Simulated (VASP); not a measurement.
# In4Te5 in VASP: notebook

The runs below take In4Te5 through single point, with PBE.

Program: VASP 6.6.1. These are calculated values, not measurements. Logs are shortened: lines on timing, memory, paths and dates and some standing lists are left out, and cuts for length are marked.

## 1. The structure

The cell holds a slab with vacuum, 9 atoms: a = 4.474 Å, b = 6.449 Å, c = 21.324 Å, α = 90.00°, β = 90.00°, γ = 90.00°.

## 2. Single point, PBE

The input, INCAR:

```
  PREC = Accurate
  ENCUT = 250
  EDIFF = 1E-7
  ISMEAR = 1
  SIGMA = 0.1
  LREAL = False
  LASPH = True
  NELM = 120
  ALGO = Normal
  ISIF = 2
  LWAVE = False
  LCHARG = False
  LDIPOL = True
  IDIPOL = 3
  DIPOL = 0.5 0.5 0.500
  GGA = PE
  NBANDS = 58
  LVHAR = True
  LVACPOTAV = True
```

The input, KPOINTS:

```
regular mesh
0
Gamma
  5 4 1
```

The input, POSCAR:

```
In4Te5
1.0
    4.4741830000      0.0000000000      0.0000000000
    0.0000000000      6.4487166250      0.0000000000
    0.0000000000      0.0000000000     21.3237846624
Te In
5 4
Direct
    0.5000000000      0.5234335000      0.2813759422
    0.0000000000      0.0234335000      0.4041027756
    0.5000000000      0.4731835000      0.5000000000
    0.0000000000      0.0234335000      0.5958972244
    0.5000000000      0.5234335000      0.7186240578
    0.0000000000      0.2400540000      0.2869476867
    0.5000000000      0.7400540000      0.3985310310
    0.5000000000      0.7400540000      0.6014689690
    0.0000000000      0.2400540000      0.7130523133
```

Potentials or basis: VASP PAW PBE potentials, release 64 (Te, In_d).

Run with:

```bash
$ cat potpaw_PBE.64/Te/POTCAR potpaw_PBE.64/In_d/POTCAR > POTCAR
$ mpirun -np 1 vasp_std > vasp.out
```

OUTCAR:

```text
PREC = Accurate
   ENCUT = 250
   EDIFF = 1E-7
   ISMEAR = 1
   LREAL = False
   LASPH = True
   NELM = 120
   ISIF = 2
   GGA = PE

 Found      9 irreducible k-points:

 Following reciprocal coordinates:
            Coordinates               Weight
  0.000000  0.000000  0.000000      1.000000
  0.200000  0.000000  0.000000      2.000000
  0.400000  0.000000  0.000000      2.000000
  0.000000  0.250000  0.000000      2.000000
  0.200000  0.250000  0.000000      4.000000
  0.400000  0.250000  0.000000      4.000000
   k-points           NKPTS =      9   k-points in BZ     NKDIM =      9   number of bands    NBANDS=     58
   number of dos      NEDOS =    301   number of ions     NIONS =      9
   total plane-waves  NPLWV =  96768
   dimension x,y,z NGX =    24 NGY =   36 NGZ =  112
   dimension x,y,z NGXF=    48 NGYF=   72 NGZF=  224
   ions per type =               5   4
   NGX,Y,Z   is equivalent  to a cutoff of   8.92,  9.28,  8.73 a.u.
   NGXF,Y,Z  is equivalent  to a cutoff of  17.84, 18.56, 17.46 a.u.
 SYSTEM =  unknown system
   PREC   = accura    normal or accurate (medium, high low for compatibility)
   ISTART =      0    job   : 0-new  1-cont  2-samecut
   ICHARG =      2    charge: 1-file 2-atom 10-const
   ISPIN  =      1    spin polarized calculation?
   LNONCOLLINEAR =      F non collinear calculations
   LSORBIT =      F    spin-orbit coupling
   LASPH  =      T    aspherical Exc in radial PAW
   ENCUT  =  250.0 eV  18.37 Ry    4.29 a.u.   5.77  8.31 27.49*2*pi/ulx,y,z
   NELM   =    120;   NELMIN=  2; NELMDL= -5     # of ELM steps
   EDIFF  = 0.1E-06   stopping-criterion for ELM
   LREAL  =      F    real-space projection
   EDIFFG = 0.1E-05   stopping-criterion for IOM
   NSW    =      0    number of steps for IOM
   IBRION =     -1    ionic relax: 0-MD 1-quasi-New 2-CG
   NFREE  =      0    steps in history (QN), initial steepest desc. (CG)
   ISIF   =      2    stress and relaxation
   ISYM   =      2    0-nonsym 1-usesym 2-fastsym
   POTIM  = 0.5000    time-step for ionic-motion
   TEBEG  =    0.0;   TEEND  =   0.0 temperature during run
   PSTRESS=    0.0 pullay stress
   NELECT =      82.0000    total number of electrons
   NUPDOWN=      -1.0000    fix difference up-down
   EMIN   =  10.00;   EMAX   =-10.00  energy-range for DOS
   EFERMI =   0.00;   METHOD = LEGACY
   ISMEAR =     1;   SIGMA  =   0.10  broadening in eV -4-tet -1-fermi 0-gaus
   EFERMI_NEDOS =   21; number of points for ismear=-14 and -15
   IALGO  =     38    algorithm
   IMIX   =      4    mixing-type and parameters
     AMIX     =   0.40;   BMIX     =  1.00
     AMIX_MAG =   1.60;   BMIX_MAG =  1.00
  volume/ion in A,a.u.               =      68.36       461.32
  Fermi-wavevector in a.u.,A,eV,Ry     =   0.836236  1.580257  9.514433  0.699291
  Thomas-Fermi vector in A             =   1.949927
   LORBIT       =      0    0 simple, 1 ext, 2 COOP (PROOUT), +10 PAW based schemes
   GGA     = PE    functional components
   LHFCALC =     F    Hartree Fock is set to
   AEXX    =    0.0000 exact exchange contribution
   IVDW    =     0    specifies the selected vdW correction
   LEPSILON=     F    determine dielectric tensor
   LRPA    =     F    only Hartree local field effects (RPA)
 non-spin polarized calculation
 Methfessel and Paxton  Order N= 1 SIGMA  =   0.10
  energy-cutoff  :      250.00
  volume of cell :      615.25
 maximum number of plane-waves:      5544
 NGX is ok and might be reduce to    24
   NGX = 11   NGY = 17   NGZ = 55

 number of electron      81.9999963 magnetization

 dipolmoment           0.000000      0.000000      0.000000 electrons x Angstroem

 Free energy of the ion-electron system (eV)
  ---------------------------------------------------
  ext. energy  EPLUGINS =         0.00000000
  ---------------------------------------------------
  free energy    TOTEN  =       -27.14781126 eV

  energy without entropy =      -27.15201393  energy(sigma->0) =      -27.14921215

 E-fermi :   0.4369     XC(G=0):  -5.2054

 val. band max:        0.4368627177   @ k =   0.0000   0.0000   0.0000
 cond. band min:       0.4684144647   @ k =   0.0000   0.2500   0.0000
 fundamental gap:      0.0315517470
 Fermi energy:         0.4369086725

 k-point     1 :       0.0000    0.0000    0.0000
  band No.  band energies     occupation
      1     -14.4274      2.00000
      2     -14.4045      2.00000
      3     -14.3984      2.00000
      4     -14.3594      2.00000
      5     -14.3562      2.00000
      6     -14.3552      2.00000
[... 45 lines left out ...]
     52       4.2563      0.00000
     53       4.3106      0.00000

 k-point     2 :       0.2000    0.0000    0.0000
  band No.  band energies     occupation
      1     -14.4241      2.00000
      2     -14.4061      2.00000
      3     -14.4022      2.00000
      4     -14.3742      2.00000
      5     -14.3674      2.00000
      6     -14.3436      2.00000
[... 45 lines left out ...]
     52       4.5916      0.00000
     53       4.6566      0.00000

 k-point     3 :       0.4000    0.0000    0.0000
  band No.  band energies     occupation
      1     -14.4244      2.00000
      2     -14.4195      2.00000
      3     -14.4144      2.00000
      4     -14.3809      2.00000
      5     -14.3738      2.00000
      6     -14.3305      2.00000
[... 45 lines left out ...]
     52       4.6392      0.00000
     53       4.8602      0.00000

 k-point     4 :       0.0000    0.2500    0.0000
  band No.  band energies     occupation
      1     -14.4286      2.00000
      2     -14.4025      2.00000
      3     -14.3962      2.00000
      4     -14.3602      2.00000
      5     -14.3563      2.00000
      6     -14.3552      2.00000
[... 45 lines left out ...]
     52       4.4177      0.00000
     53       4.5437      0.00000

 k-point     5 :       0.2000    0.2500    0.0000
  band No.  band energies     occupation
      1     -14.4253      2.00000
      2     -14.4042      2.00000
      3     -14.4006      2.00000
      4     -14.3748      2.00000
      5     -14.3676      2.00000
      6     -14.3437      2.00000
[... 45 lines left out ...]
     52       4.3456      0.00000
     53       4.6063      0.00000

 k-point     6 :       0.4000    0.2500    0.0000
  band No.  band energies     occupation
      1     -14.4248      2.00000
      2     -14.4193      2.00000
      3     -14.4139      2.00000
      4     -14.3804      2.00000
      5     -14.3738      2.00000
      6     -14.3307      2.00000
[... 45 lines left out ...]
     52       4.8818      0.00000
     53       4.9925      0.00000

 [... further k-points ...]

 [bands above 53 left out]

------------------------ aborting loop because EDIFF is reached ----------------------------------------

  FORCE on cell =-STRESS in cart. coord.  units (eV):
  Direction    XX          YY          ZZ          XY          YZ          ZX
  --------------------------------------------------------------------------------------
  -------------------------------------------------------------------------------------
  Total        1.6543023      1.4878671     -0.0569665      0.0000000      0.0000000      0.0000000
  in kB        4.3079844      3.8745689     -0.1483471      0.0000000      0.0000000      0.0000000
  external PRESSURE =       2.6780687 kB  Pullay stress =       0.0000000 kB

 VOLUME and BASIS-vectors are now :
 -----------------------------------------------------------------------------
  energy-cutoff  :      250.00
  volume of cell :      615.25
      direct lattice vectors                 reciprocal lattice vectors
     4.474183000  0.000000000  0.000000000     0.223504492  0.000000000  0.000000000
     0.000000000  6.448716625  0.000000000     0.000000000  0.155069614  0.000000000
     0.000000000  0.000000000 21.323784662     0.000000000  0.000000000  0.046895990

 POSITION                                       TOTAL-FORCE (eV/Angst)
 -----------------------------------------------------------------------------------
      2.23709      3.37547      6.00000         0.000000      0.335212     -0.042569
      0.00000      0.15112      8.61700        -0.000000     -0.042371      0.548379
      2.23709      3.05143     10.66189        -0.000000     -0.176658      0.000000
      0.00000      0.15112     12.70678        -0.000000     -0.042371     -0.548379
      2.23709      3.37547     15.32378         0.000000      0.335212      0.042569
      0.00000      1.54804      6.11881        -0.000000     -0.228203     -0.238755
      2.23709      4.77240      8.49819        -0.000000      0.023690      0.027374
      2.23709      4.77240     12.82559        -0.000000      0.023690     -0.027374
      0.00000      1.54804     15.20497        -0.000000     -0.228203      0.238755
 -----------------------------------------------------------------------------------
    total drift:                                0.000000      0.001333      0.000049

  FREE ENERGIE OF THE ION-ELECTRON SYSTEM (eV)
  ---------------------------------------------------
  free  energy   TOTEN  =       -27.1478112644 eV

  energy  without entropy=      -27.1520139290  energy(sigma->0) =      -27.14921215

 vacuum level on the upper side and lower side of the slab         4.770         4.770
```

Run time: 2.6 min. Hardware: 1 thread of AMD EPYC 9R45 (Zen 5), shared host; peak memory 0.3 GiB.

The run converged, but some of its settings lie outside the range that counts as converged, so its numbers aren't taken as properties of the slab.

What came out:

- Free energy: -27.1478 eV
- Largest force: 0.550 eV/Å
- Band gap on the k mesh: none (metal or under the smearing width)
- Work function of the upper face: 4.33 eV
- Work function of the lower face: 4.33 eV

Caveat: the cutoff is under 1.25 times the usual one of these potentials, so pressure, stress and relaxed cells hold a basis-set (Pulay) error.

## 3. Single point, PBE

This run uses another cell than the first one, of 49.13 Å³/atom, 0.719 times its volume.

Edit INCAR of step 2 so:

```diff
@@ -1,3 +1,3 @@
   PREC = Accurate
-  ENCUT = 250
+  ENCUT = 400
   EDIFF = 1E-7
```

The input, KPOINTS:

```
regular mesh
0
Gamma
  8 5 1
```

The input, POSCAR:

```
In4Te5
1.0
    4.4741830000      0.0000000000      0.0000000000
    0.0000000000      6.4487166250      0.0000000000
    0.0000000000      0.0000000000     15.3237846624
Te In
5 4
Direct
    0.5000000000      0.5234335000      0.1957740902
    0.0000000000      0.0234335000      0.3665543918
    0.5000000000      0.4731835000      0.5000000000
    0.0000000000      0.0234335000      0.6334456082
    0.5000000000      0.5234335000      0.8042259098
    0.0000000000      0.2400540000      0.2035274411
    0.5000000000      0.7400540000      0.3588010409
    0.5000000000      0.7400540000      0.6411989591
    0.0000000000      0.2400540000      0.7964725589
```

Potentials or basis: VASP PAW PBE potentials, release 64 (Te, In_d).

Run with:

```bash
$ cat potpaw_PBE.64/Te/POTCAR potpaw_PBE.64/In_d/POTCAR > POTCAR
$ mpirun -np 1 vasp_std > vasp.out
```

It took 3.9 min on 1 thread of AMD EPYC 9R45 (Zen 5), shared host; peak memory 0.41 GiB.

The run converged, but some of its settings lie outside the range that counts as converged, so its numbers aren't taken as properties of the slab.

Results:

| Item | Value |
| --- | --- |
| Free energy | -27.2121 eV |
| Largest force | 0.519 eV/Å |
| Band gap on the k mesh | none (metal or under the smearing width) |

## 4. Single point, PBE

Edit INCAR of step 3 so:

```diff
@@ -1,3 +1,3 @@
   PREC = Accurate
-  ENCUT = 400
+  ENCUT = 500
   EDIFF = 1E-7
```

The input, KPOINTS:

```
regular mesh
0
Gamma
  5 4 1
```

The input, POSCAR:

```
In4Te5
1.0
    4.4741830000      0.0000000000      0.0000000000
    0.0000000000      6.4487166250      0.0000000000
    0.0000000000      0.0000000000     21.3237846624
Te In
5 4
Direct
    0.5000000000      0.5234335000      0.2813759422
    0.0000000000      0.0234335000      0.4041027756
    0.5000000000      0.4731835000      0.5000000000
    0.0000000000      0.0234335000      0.5958972244
    0.5000000000      0.5234335000      0.7186240578
    0.0000000000      0.2400540000      0.2869476867
    0.5000000000      0.7400540000      0.3985310310
    0.5000000000      0.7400540000      0.6014689690
    0.0000000000      0.2400540000      0.7130523133
```

Run with:

```bash
$ cat potpaw_PBE.64/Te/POTCAR potpaw_PBE.64/In_d/POTCAR > POTCAR
$ mpirun -np 1 vasp_std > vasp.out
```

Wall time 7.8 min (1 thread of AMD EPYC 9R45 (Zen 5), shared host); peak memory 0.66 GiB.

These settings aren't checked as converged: the numbers below hold their error.

Results:

| Property | Result |
| --- | --- |
| Free energy | -27.1542 eV |
| Largest force | 0.549 eV/Å |
| Band gap on the k mesh | none (metal or under the smearing width) |
| Work function of the upper face | 4.33 eV |
| Work function of the lower face | 4.33 eV |
